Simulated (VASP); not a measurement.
# Hf3N3O in VASP: relaxation of the atoms with PBEsol

Aim: the relaxation of the atoms of Hf3N3O with PBEsol.

Program: VASP 6.6.1. These are calculated values, not measurements. Logs are shortened: lines on timing, memory, paths and dates and some standing lists are left out, and cuts for length are marked.

**1. The cell of the first run**

The cell holds a slab with vacuum, 7 atoms: a = 3.183 Å, b = 3.183 Å, c = 25.497 Å, α = 90.00°, β = 90.00°, γ = 120.00°.

**2. Relaxation of the atoms, PBEsol**

INCAR

```
ALGO = Normal
DIPOL = 0.5 0.5 0.489
EDIFF = 1E-6
EDIFFG = -0.03
ENCUT = 520
GGA = PS
IBRION = 2
IDIPOL = 3
ISIF = 2
ISMEAR = 0
LASPH = T
LCHARG = F
LDIPOL = T
LREAL = F
LWAVE = F
NELM = 60
NSW = 90
PREC = Accurate
SIGMA = 0.1
```

KPOINTS

```
k-points
0
Gamma
  9 9 1
```

POSCAR

```
Hf3N3O
1.0
    3.1830776024      0.0000000000      0.0000000000
   -1.5915388012      2.7566260659      0.0000000000
    0.0000000000      0.0000000000     25.4974299479
N Hf O
3 3 1
Selective dynamics
Direct
    0.3333333333      0.6666666667      0.3333669321  F F F
    0.0000000000      0.0000000000      0.4352976751  F F F
    0.6666666667      0.3333333333      0.5372239559  T T T
    0.6666666667      0.3333333333      0.3843323037  F F F
    0.3333333333      0.6666666667      0.4880225927  T T T
    0.0000000000      0.0000000000      0.5874557450  T T T
    0.5000000000      1.0000000000      0.6588354881  T T T
```

Potentials or basis: VASP PAW PBE potentials, release 64 (N, Hf_pv, O).

The run is started by

```bash
$ cat potpaw_PBE.64/N/POTCAR potpaw_PBE.64/Hf_pv/POTCAR potpaw_PBE.64/O/POTCAR > POTCAR
$ mpirun -np 1 vasp_std > vasp.out
```

OUTCAR:

```text
EDIFF = 1E-6
   EDIFFG = -0.03
   ENCUT = 520
   GGA = PS
   IBRION = 2
   ISIF = 2
   ISMEAR = 0
   LASPH = T
   LREAL = F
   NELM = 60
   NSW = 90
   PREC = Accurate

 ion  position               nearest neighbor table
   1  0.333  0.667  0.333-   4 2.25   4 2.25   4 2.25
   2  0.000  0.000  0.435-   4 2.25   4 2.25   4 2.25   5 2.28   5 2.28   5 2.28
   3  0.667  0.333  0.537-   5 2.23   5 2.23   5 2.23   6 2.24   6 2.24   6 2.24
   4  0.667  0.333  0.384-   2 2.25   2 2.25   2 2.25   1 2.25   1 2.25   1 2.25   5 3.22   5 3.22
                             5 3.22
   5  0.333  0.667  0.488-   3 2.23   3 2.23   3 2.23   2 2.28   2 2.28   2 2.28   6 3.13   6 3.13
                             6 3.13   4 3.22   4 3.22   4 3.22
   6  0.000  0.000  0.587-   3 2.24   3 2.24   3 2.24   7 2.42   7 2.42   5 3.13   5 3.13   5 3.13

   7  0.500  0.000  0.659-   6 2.42   6 2.42

  LATTYP: Found a hexagonal cell.
 ALAT       =     3.1830776024
 C/A-ratio  =     8.0103073606

  Lattice vectors:

 A1 = (   3.1830776024,   0.0000000000,   0.0000000000)
 A2 = (  -1.5915388012,   2.7566260659,   0.0000000000)
 A3 = (   0.0000000000,   0.0000000000,  25.4974299479)

Analysis of symmetry for initial positions (statically):
=====================================================================
 Subroutine PRICEL returns:
 Original cell was already a primitive cell.

 Routine SETGRP: Setting up the symmetry group for a
 hexagonal supercell.

 Subroutine GETGRP returns: Found  2 space group operations
 (whereof  2 operations were pure point group operations)
 out of a pool of 24 trial point group operations.

The static configuration has the point symmetry C_1h.

Analysis of symmetry for dynamics (positions and initial velocities):
=====================================================================
 Subroutine PRICEL returns:
 Original cell was already a primitive cell.

 Routine SETGRP: Setting up the symmetry group for a
 hexagonal supercell.

 Subroutine GETGRP returns: Found  2 space group operations
 (whereof  2 operations were pure point group operations)
 out of a pool of 24 trial point group operations.

The dynamic configuration has the point symmetry C_1h.

Analysis of constrained symmetry for selective dynamics:
=====================================================================
 Subroutine PRICEL returns:
 Original cell was already a primitive cell.

 Routine SETGRP: Setting up the symmetry group for a
 hexagonal supercell.

[... 142 lines left out ...]
   LEPSILON=     F    determine dielectric tensor
   LRPA    =     F    only Hartree local field effects (RPA)
 conjugate gradient relaxation of ions
 non-spin polarized calculation
 Gauss-broadening in eV      SIGMA  =   0.10
  energy-cutoff  :      520.00
  volume of cell :      223.73
 maximum number of plane-waves:      6054
   NGX = 11   NGY = 11   NGZ = 95

--------------------------------------- Ionic step        1  -------------------------------------------

 number of electron      51.0000007 magnetization

 Free energy of the ion-electron system (eV)
  ---------------------------------------------------
  ext. energy  EPLUGINS =         0.00000000
  ---------------------------------------------------
  free energy    TOTEN  =       -71.08535319 eV

  energy without entropy =      -71.04754712  energy(sigma->0) =      -71.06645016

------------------------ aborting loop because EDIFF is reached ----------------------------------------

  FORCE on cell =-STRESS in cart. coord.  units (eV):
  Direction    XX          YY          ZZ          XY          YZ          ZX
  --------------------------------------------------------------------------------------
  -------------------------------------------------------------------------------------
  Total       -4.4442719     -1.6870024    -15.0856907      0.0000000     -0.7013560      0.0000000
  in kB      -31.8265608    -12.0810527   -108.0324662      0.0000000     -5.0225883      0.0000000
  external PRESSURE =     -50.6466933 kB  Pullay stress =       0.0000000 kB
[... 104 lines left out ...]
  FREE ENERGIE OF THE ION-ELECTRON SYSTEM (eV)
  ---------------------------------------------------
  free  energy   TOTEN  =       -73.6559942403 eV

  energy  without entropy=      -73.6372385079  energy(sigma->0) =      -73.64661637

 dipolmoment           0.000000      0.000000      0.009907 electrons x Angstroem

[... ionic steps 4 to 45 ...]

--------------------------------------- Ionic step       46  -------------------------------------------

 number of electron      51.0000009 magnetization

------------------------ aborting loop because EDIFF is reached ----------------------------------------
[... 77 lines left out ...]
--------------------------------------- Ionic step       48  -------------------------------------------

 number of electron      51.0000009 magnetization

 dipolmoment           0.000000      0.000000     -0.122196 electrons x Angstroem

 Free energy of the ion-electron system (eV)
  ---------------------------------------------------
  ext. energy  EPLUGINS =         0.00000000
  ---------------------------------------------------
  free energy    TOTEN  =       -74.41653938 eV

  energy without entropy =      -74.38561745  energy(sigma->0) =      -74.40107841

 E-fermi :  -2.3041     XC(G=0):  -4.9956

 val. band max:       -2.3074417002   @ k =  -0.2222  -0.4444   0.0000
 cond. band min:      -2.2946182511   @ k =   0.0000   0.0000   0.0000
 fundamental gap:      0.0128234491
 Fermi energy:        -2.3041033017

 k-point     1 :       0.0000    0.0000    0.0000
  band No.  band energies     occupation
      1     -33.7975      2.00000
      2     -33.3519      2.00000
      3     -33.0984      2.00000
      4     -33.0954      2.00000
      5     -33.0583      2.00000
      6     -33.0577      2.00000
[... 781 lines left out ...]
     29       1.0220      0.00000
     30       1.7489      0.00000

 [... further k-points ...]

------------------------ aborting loop because EDIFF is reached ----------------------------------------

 vacuum level on the upper side and lower side of the slab       (xc-potential included)        -1.378         1.096

  FORCE on cell =-STRESS in cart. coord.  units (eV):
  Direction    XX          YY          ZZ          XY          YZ          ZX
  --------------------------------------------------------------------------------------
  -------------------------------------------------------------------------------------
  Total       -3.1155463     -3.1798823     -4.6132318      0.0000000      0.0997757      0.0000000
  in kB      -22.3112190    -22.7719458    -33.0365256      0.0000000      0.7145190      0.0000000
  external PRESSURE =     -26.0398968 kB  Pullay stress =       0.0000000 kB
[... 22 lines left out ...]
  FREE ENERGIE OF THE ION-ELECTRON SYSTEM (eV)
  ---------------------------------------------------
  free  energy   TOTEN  =       -74.4165393758 eV

  energy  without entropy=      -74.3856174528  energy(sigma->0) =      -74.40107841

 reached required accuracy - stopping structural energy minimisation

 vacuum level on the upper side and lower side of the slab         3.381         5.908
```

OSZICAR:

```text
N       E                     dE             d eps       ncg     rms          rms(c)
DAV:   1     0.333709527465E+03    0.33371E+03   -0.27261E+04  1868   0.145E+03
DAV:   2    -0.467186094212E+02   -0.38043E+03   -0.37467E+03  1928   0.358E+02
DAV:   3    -0.808505596160E+02   -0.34132E+02   -0.33291E+02  1716   0.957E+01
DAV:   4    -0.822320806801E+02   -0.13815E+01   -0.13756E+01  2016   0.194E+01
[... 652 lines left out ...]
DAV:  10    -0.743678541655E+02   -0.19192E-05   -0.25254E-05  1834   0.354E-02    0.403E-02
DAV:  11    -0.743678524803E+02    0.16852E-05   -0.37855E-06  1572   0.148E-02    0.326E-02
DAV:  12    -0.743678509210E+02    0.15593E-05   -0.25074E-06  1276   0.880E-03    0.217E-02
DAV:  13    -0.743678495062E+02    0.14148E-05   -0.12557E-05  1296   0.115E-02    0.784E-03
DAV:  14    -0.743678498160E+02   -0.30977E-06   -0.89745E-07  1026   0.503E-03
  35 F= -.74367850E+02 E0= -.74352168E+02  d E =-.198765E-01
       N
```

It took 64 min on 1 thread of Intel Xeon 6975P-C (Granite Rapids), shared host; peak memory 0.44 GiB.

What came out:

* Free energy: -74.4165 eV
* Energy gained by relaxing: 475.9 meV/atom
* Ionic steps: 48
* Band gap on the k mesh: zero (an odd number of electrons rules out a gap without spin polarisation)

The path:
| step | energy change (eV) | largest force on free atoms (eV/Å) | pressure (GPa) |
| --- | --- | --- | --- |
| 1 | 0.0000 | 6.1114 | -5.06 |
| 3 | -2.5706 | 1.1215 | -3.79 |
| 5 | -2.7833 | 1.3296 | -2.73 |
| 7 | -2.8202 | 0.6177 | -2.95 |
| 9 | -2.8441 | 0.4909 | -2.75 |
| 11 | -2.8855 | 0.4724 | -2.09 |
| 13 | -2.9463 | 0.7911 | -1.64 |
| 15 | -2.9622 | 1.1918 | -1.38 |
| 17 | -2.9942 | 1.1574 | -1.16 |
| 19 | -2.9934 | 1.0746 | 0.05 |
| 21 | -3.0443 | 0.8476 | -0.69 |
| 23 | -3.0777 | 1.1691 | -0.82 |
| 25 | -3.1010 | 0.8652 | -1.02 |
| 27 | -3.1423 | 1.1743 | -2.72 |
| 29 | -3.1849 | 0.5864 | -2.40 |
| 31 | -3.2349 | 0.5086 | -3.07 |
| 33 | -3.2626 | 0.2478 | -3.52 |
| 35 | -3.2825 | 0.4663 | -3.33 |
| 37 | -3.3013 | 0.3949 | -3.19 |
| 39 | -3.3258 | 0.1717 | -2.73 |
| 41 | -3.3291 | 0.1156 | -2.54 |
| 43 | -3.3297 | 0.1066 | -2.50 |
| 45 | -3.3304 | 0.0484 | -2.52 |
| 47 | -3.3310 | 0.0568 | -2.58 |
| 48 | -3.3312 | 0.0265 | -2.60 |

Final structure:
```xyz
7
Lattice="3.1831 0.0000 0.0000 -1.5915 2.7566 0.0000 0.0000 0.0000 25.4974" Properties=species:S:1:pos:R:3 pbc="T T T"
N     0.0000    1.8378    8.5000
N     0.0000    0.0000   11.0990
N     1.5915    0.9157   13.6387
Hf    1.5915    0.9189    9.7995
Hf    0.0000    1.8367   12.4437
Hf    1.5915    2.7458   15.0866
O     1.5915    0.9031   16.1203
```

Levels at points of the mesh, in eV from the Fermi level:
| k point | band 24 | band 25 | band 26 | band 27 | band 28 | band 29 |
| --- | --- | --- | --- | --- | --- | --- |
| (0.00, 0.00, 0.00) | 0.01 | 0.01 | 1.30 | 1.31 | 1.43 | 1.84 |

Caveat: the PAW data sets were made with another functional, which shifts forces and pressure a little; spin-orbit coupling is left out, which moves the levels of the heavy elements; an odd number of electrons without spin polarisation forces a metal; a magnetic or distorted state may lie lower.
